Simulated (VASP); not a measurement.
# TaAgO3 (Pm-3m) in VASP: vibrations by perturbation theory with PBEsol

Aim: the vibrations by perturbation theory of TaAgO3 with PBEsol.

All numbers are computed with VASP 6.6.1; they aren't measurements. Logs are shortened: lines on timing, memory, paths and dates and some standing lists are left out, and cuts for length are marked.

## (1) The cell of the first run

Symmetry: Pm-3m, No. 221, cubic system. Conventional cell: a = 3.999 Å, b = 3.999 Å, c = 3.999 Å, α = 90.00°, β = 90.00°, γ = 90.00°. Ta (site symmetry m-3m) has 6 O at 2.00 Å within 2.6 Å. Ag (site symmetry m-3m) has 12 O at 2.83 Å and 8 Ta at 3.46 Å within 3.7 Å. O (site symmetry 4/mmm) has 2 Ta at 2.00 Å within 2.6 Å.

## (2) Vibrations by perturbation theory, PBEsol

INCAR reads:

```
SYSTEM = TaAgO3
  PREC = Accurate
  ENCUT = 520
  EDIFF = 1E-8
  ISMEAR = 0
  SIGMA = 0.01
  LREAL = .FALSE.
  LASPH = .TRUE.
  NELM = 80
  ALGO = Normal
  ISIF = 2
  LWAVE = .FALSE.
  LCHARG = .FALSE.
  GGA = PS
  IBRION = 8
  NSW = 1
  LEPSILON = .TRUE.
```

KPOINTS reads:

```
regular mesh
0
G
  4 4 4
  0 0 0
```

POSCAR reads:

```
TaAgO3
1.0
    3.9993700000      0.0000000000      0.0000000000
    0.0000000000      3.9993700000      0.0000000000
    0.0000000000      0.0000000000      3.9993700000
Ta Ag O
1 1 3
Direct
    0.0000000000      0.0000000000      0.0000000000
    0.5000000000      0.5000000000      0.5000000000
    0.0000000000      0.0000000000      0.5000000000
    0.0000000000      0.5000000000      0.0000000000
    0.5000000000      0.0000000000      0.0000000000
```

Potentials or basis: VASP PAW PBE potentials, release 64 (Ta_pv, Ag, O).

Launch:

```sh
> cat potpaw_PBE.64/Ta_pv/POTCAR potpaw_PBE.64/Ag/POTCAR potpaw_PBE.64/O/POTCAR > POTCAR
> mpirun -np 1 vasp_std > vasp.out
```

OUTCAR:

```text
SYSTEM = TaAgO3
   PREC = Accurate
   ENCUT = 520
   EDIFF = 1E-8
   ISMEAR = 0
   LREAL = .FALSE.
   LASPH = .TRUE.
   NELM = 80
   ISIF = 2
   GGA = PS
   IBRION = 8
   NSW = 1
   LEPSILON = .TRUE.

 ion  position               nearest neighbor table
   1  0.000  0.000  0.000-   3 2.00   4 2.00   5 2.00   3 2.00   4 2.00   5 2.00   2 3.46   2 3.46
                             2 3.46   2 3.46   2 3.46   2 3.46   2 3.46   2 3.46
   2  0.500  0.500  0.500-   1 3.46   1 3.46   1 3.46   1 3.46   1 3.46   1 3.46   1 3.46   1 3.46

   3  0.000  0.000  0.500-   1 2.00   1 2.00
   4  0.000  0.500  0.000-   1 2.00   1 2.00
   5  0.500  0.000  0.000-   1 2.00   1 2.00

  LATTYP: Found a simple cubic cell.
 ALAT       =     3.9993700000

  Lattice vectors:

 A1 = (   3.9993700000,   0.0000000000,   0.0000000000)
 A2 = (   0.0000000000,   3.9993700000,   0.0000000000)
 A3 = (   0.0000000000,   0.0000000000,   3.9993700000)

Analysis of symmetry for initial positions (statically):
=====================================================================
 Subroutine PRICEL returns:
 Original cell was already a primitive cell.

 Routine SETGRP: Setting up the symmetry group for a
 simple cubic supercell.

 Subroutine GETGRP returns: Found 48 space group operations
 (whereof 48 operations were pure point group operations)
 out of a pool of 48 trial point group operations.

The static configuration has the point symmetry O_h .

Analysis of symmetry for dynamics (positions and initial velocities):
=====================================================================
 Subroutine PRICEL returns:
 Original cell was already a primitive cell.

 Routine SETGRP: Setting up the symmetry group for a
 simple cubic supercell.

 Subroutine GETGRP returns: Found 48 space group operations
 (whereof 48 operations were pure point group operations)
 out of a pool of 48 trial point group operations.

The dynamic configuration has the point symmetry O_h .

 Subroutine INISYM returns: Found 48 space group operations
 (whereof 48 operations are pure point group operations),
 and found     1 'primitive' translations

----------------------------------------------------------------------------------------

                                     Primitive cell

  volume of cell :      63.9698

  direct lattice vectors                    reciprocal lattice vectors
     3.999370000  0.000000000  0.000000000     0.250039381  0.000000000  0.000000000
     0.000000000  3.999370000  0.000000000     0.000000000  0.250039381  0.000000000
     0.000000000  0.000000000  3.999370000     0.000000000  0.000000000  0.250039381

  length of vectors
     3.999370000  3.999370000  3.999370000     0.250039381  0.250039381  0.250039381

  position of ions in fractional coordinates (direct lattice)
     0.000000000  0.000000000  0.000000000
     0.500000000  0.500000000  0.500000000
     0.000000000  0.000000000  0.500000000
     0.000000000  0.500000000  0.000000000
     0.500000000  0.000000000  0.000000000

  ion indices of the primitive-cell ions
   primitive index   ion index
                 1           1
                 2           2
                 3           3
                 4           4
                 5           5

----------------------------------------------------------------------------------------

 KPOINTS: regular mesh

Automatic generation of k-mesh.
 Grid dimensions read from file:
 generate k-points for:    4    4    4

 Generating k-lattice:
[... 426 lines left out ...]
     0.00702  0.00000  0.00000           (  0.00001  0.00000  0.00000)
     0.00000  0.00702 -0.00000           (  0.00000  0.00001 -0.00000)
     0.00000 -0.00000 -0.01232           (  0.00000 -0.00000  0.00002)

 PIEZOELECTRIC TENSOR FIELD DIRECTION 3  (C/m^2)
 -----------------------------------------------------------------------------
     0.00176  0.00000  0.00000
     0.00000  0.00176 -0.00000
     0.00000 -0.00000 -0.00308

[... ionic steps 4 to 9 ...]

--------------------------------------- Ionic step       10  -------------------------------------------

------------------------ aborting loop because EDIFF is reached ----------------------------------------

[... ionic steps 11 to 11 ...]

--------------------------------------- Ionic step       12  -------------------------------------------

 Free energy of the ion-electron system (eV)
  ---------------------------------------------------
  ---------------------------------------------------
  free energy    TOTEN  =        -0.37771693 eV

  energy without entropy =       -0.37771693

------------------------ aborting loop because EDIFF is reached ----------------------------------------

 INTERNAL STRAIN TENSOR  FOR ION    3  DIRECTION 3   (eV/Angst):
 -----------------------------------------------------------------------------
    -0.02126  0.00000  0.00000
     0.00000 -0.02126 -0.00000
     0.00000  0.00000  0.05347

 MACROSCOPIC STATIC DIELECTRIC TENSOR (including local field effects in DFT)
 ------------------------------------------------------
           7.381539     0.000000     0.000000
           0.000000     7.381539     0.000000
          -0.000000    -0.000000     7.381539
 ------------------------------------------------------

 PIEZOELECTRIC TENSOR (including local field effects)  for field in x, y, z        (e  Angst)
          XX          YY          ZZ          XY          YZ          ZX
  --------------------------------------------------------------------------------
  x     0.00000     0.00000     0.00000     0.00000     0.00000     0.00000
  y     0.00000     0.00000     0.00000     0.00000     0.00000     0.00000
  z     0.00000     0.00000     0.00000     0.00000     0.00000     0.00000

 PIEZOELECTRIC TENSOR (including local field effects)  for field in x, y, z        (C/m^2)
          XX          YY          ZZ          XY          YZ          ZX
  --------------------------------------------------------------------------------
  x     0.00000     0.00000     0.00000     0.00000     0.00000     0.00000
  y     0.00000     0.00000     0.00000     0.00000     0.00000     0.00000
  z     0.00000     0.00000     0.00000     0.00000     0.00000     0.00000

 BORN EFFECTIVE CHARGES (including local field effects) (in |e|, cummulative output)
 ---------------------------------------------------------------------------------
 ion    1
    1     9.43912     0.00000    -0.00000
    2     0.00000     9.43912     0.00000
    3     0.00000    -0.00000     9.43912
 ion    2
    1     1.64205     0.00000    -0.00000
    2     0.00000     1.64205    -0.00000
    3     0.00000     0.00000     1.64205
 ion    3
    1    -1.87692     0.00000     0.00000
    2     0.00000    -1.87692     0.00000
    3    -0.00000    -0.00000    -7.32732
 ion    4
    1    -1.87692    -0.00000    -0.00000
    2    -0.00000    -7.32732     0.00000
    3    -0.00000     0.00000    -1.87692
 ion    5
    1    -7.32732    -0.00000     0.00000
    2    -0.00000    -1.87692     0.00000
    3     0.00000    -0.00000    -1.87692

 INTERNAL STRAIN TENSOR FOR ION    5 for displacements in x,y,z  (eV/Angst):
          X           Y           Z          XY          YZ          ZX
  --------------------------------------------------------------------------------
  x     0.00000     0.00000     0.00000     0.00000     0.00000     0.00000
  y     0.00000     0.00000     0.00000     0.00000     0.00000     0.00000
  z     0.00000     0.00000     0.00000     0.00000     0.00000     0.00000

 SECOND DERIVATIVES (NOT SYMMETRIZED)
 ------------------------------------
               1X          1Y          1Z          2X          2Y          2Z          3X          3Y          3Z          4X          4Y          4Z          5X          5Y          5Z
  1X     1.269580    0.000000    0.000000    0.804307   -0.000000   -0.000000   -1.494328   -0.000000    0.000000   -1.494328    0.000000   -0.000000    0.914769    0.000000   -0.000000
  1Y     0.000000    1.269580   -0.000000   -0.000000    0.804307    0.000000   -0.000000   -1.494328   -0.000000    0.000000    0.914769    0.000000    0.000000   -1.494328   -0.000000
  1Z    -0.000000   -0.000000    1.269580   -0.000000   -0.000000    0.804307    0.000000    0.000000    0.914769   -0.000000   -0.000000   -1.494328   -0.000000   -0.000000   -1.494328
  2X     0.812584    0.000000    0.000000   -0.410711   -0.000000   -0.000000   -0.085991   -0.000000    0.000000   -0.085991    0.000000    0.000000   -0.229890   -0.000000   -0.000000
  2Y     0.000000    0.812584   -0.000000   -0.000000   -0.410711    0.000000   -0.000000   -0.085991    0.000000   -0.000000   -0.229890    0.000000   -0.000000   -0.085991   -0.000000
  2Z    -0.000000    0.000000    0.812584    0.000000    0.000000   -0.410711    0.000000    0.000000   -0.229890   -0.000000    0.000000   -0.085991    0.000000   -0.000000   -0.085991
  3X    -1.491449    0.000000    0.000000   -0.077992    0.000000    0.000000   -2.207387    0.000000    0.000000   -1.226371    0.000000    0.000000    5.003199    0.000000    0.000000
  3Y     0.000000   -1.491449    0.000000    0.000000   -0.077992    0.000000    0.000000   -2.207387    0.000000    0.000000    5.003199    0.000000    0.000000   -1.226371    0.000000
  3Z    -0.000000   -0.000000    0.928022   -0.000000    0.000000   -0.225857    0.000000   -0.000000  -10.695931    0.000000    0.000000    4.996883   -0.000000    0.000000    4.996883
  4X    -1.491449    0.000000    0.000000   -0.077992    0.000000    0.000000   -1.226371    0.000000    0.000000   -2.207387    0.000000    0.000000    5.003199    0.000000    0.000000
  4Y     0.000000    0.928022   -0.000000    0.000000   -0.225857    0.000000   -0.000000    4.996883   -0.000000    0.000000  -10.695931    0.000000   -0.000000    4.996883   -0.000000
  4Z     0.000000    0.000000   -1.491449    0.000000    0.000000   -0.077992    0.000000    0.000000    5.003199    0.000000    0.000000   -2.207387    0.000000    0.000000   -1.226371
  5X     0.928022   -0.000000   -0.000000   -0.225857    0.000000    0.000000    4.996883   -0.000000   -0.000000    4.996883   -0.000000   -0.000000  -10.695931    0.000000   -0.000000
  5Y     0.000000   -1.491449    0.000000    0.000000   -0.077992    0.000000    0.000000   -1.226371    0.000000    0.000000    5.003199    0.000000    0.000000   -2.207387    0.000000
  5Z     0.000000    0.000000   -1.491449    0.000000    0.000000   -0.077992    0.000000    0.000000    5.003199    0.000000    0.000000   -1.226371    0.000000    0.000000   -2.207387

 Eigenvectors and eigenvalues of the dynamical matrix
 ----------------------------------------------------

   1 f  =   15.154417 THz    95.218008 2PiTHz  505.496930 cm-1    62.673603 meV
             X         Y         Z           dx          dy          dz
      0.000000  0.000000  0.000000     0.036630    0.005616    0.000000
      1.999685  1.999685  1.999685    -0.003627   -0.000556    0.000000
      0.000000  0.000000  1.999685     0.364535    0.055889   -0.000000
      0.000000  1.999685  0.000000     0.364535   -0.129178   -0.000000
      1.999685  0.000000  0.000000    -0.842560    0.055889   -0.000000
[... 105 lines left out ...]
  15 f/i=    4.030135 THz    25.322088 2PiTHz  134.430850 cm-1    16.667294 meV
             X         Y         Z           dx          dy          dz
      0.000000  0.000000  0.000000    -0.126179    0.328225    0.179975
      1.999685  1.999685  1.999685    -0.031948    0.083106    0.045569
      0.000000  0.000000  1.999685     0.177603   -0.461992   -0.211573
      0.000000  1.999685  0.000000     0.177603   -0.385852   -0.253323
      1.999685  0.000000  0.000000     0.148332   -0.461992   -0.253323

--------------------------------------------------------------------------------------------------------

 MACROSCOPIC STATIC DIELECTRIC TENSOR IONIC CONTRIBUTION
 ------------------------------------------------------
           9.741069     0.000000     0.000000
          -0.000000     9.741069    -0.000000
           0.000000    -0.000000     9.741069
 ------------------------------------------------------

 ELASTIC MODULI CONTR FROM IONIC RELAXATION (kBar)
 Direction    XX          YY          ZZ          XY          YZ          ZX
 --------------------------------------------------------------------------------
 XX           0.0000      0.0000      0.0000      0.0000      0.0000      0.0000
 YY           0.0000      0.0000      0.0000      0.0000      0.0000      0.0000
 ZZ           0.0000      0.0000      0.0000      0.0000      0.0000      0.0000
 XY           0.0000      0.0000      0.0000      0.0000      0.0000      0.0000
 YZ           0.0000      0.0000      0.0000      0.0000      0.0000      0.0000
 ZX           0.0000      0.0000      0.0000      0.0000      0.0000      0.0000
 --------------------------------------------------------------------------------

 PIEZOELECTRIC TENSOR IONIC CONTR  for field in x, y, z        (C/m^2)
          XX          YY          ZZ          XY          YZ          ZX
  --------------------------------------------------------------------------------
  x     0.00000     0.00000     0.00000     0.00000     0.00000     0.00000
  y     0.00000     0.00000     0.00000     0.00000     0.00000     0.00000
  z     0.00000     0.00000     0.00000     0.00000     0.00000     0.00000
```

Run time: 4.3 min. Hardware: 1 thread of Oxide Virtual Turin-like, shared host; peak memory 0.27 GiB.

Results:

```yaml
Electronic_dielectric_tensor_diagonal: 7.38
Born_charges_mean_of_the_diagonal: Ta +9.44; Ag +1.64; O -3.69 e
Highest_phonon_frequency_at_Γ_LO-TO_splitting_left_out: 505 cm⁻¹
Most_unstable_mode: 134i cm⁻¹
```

Phonon frequencies in cm⁻¹ (negative: imaginary):
| q point | frequencies |
| --- | --- |
| (0.000, 0.000, 0.000) | -134 -134 -134 0 0 0 43 43 43 129 129 129 505 505 505 |

Electronic dielectric tensor:
```
7.38 0.00 0.00
0.00 7.38 0.00
0.00 0.00 7.38
```

Born effective charge tensors (e):
atom 1, Ta
```
9.44 0.00 0.00
0.00 9.44 0.00
0.00 0.00 9.44
```
atom 2, Ag
```
1.64 0.00 0.00
0.00 1.64 0.00
0.00 0.00 1.64
```
atom 3, O
```
-1.88  0.00  0.00
 0.00 -1.88  0.00
 0.00  0.00 -7.33
```
atom 4, O
```
-1.88  0.00  0.00
 0.00 -7.33  0.00
 0.00  0.00 -1.88
```
atom 5, O
```
-7.33  0.00  0.00
 0.00 -1.88  0.00
 0.00  0.00 -1.88
```

Caveat: the k points lie up to 0.39 Å⁻¹ apart; the cell stands under pressure or tension, which shifts response properties; some modes are imaginary; spin-orbit coupling is left out, which moves the levels of the heavy elements.
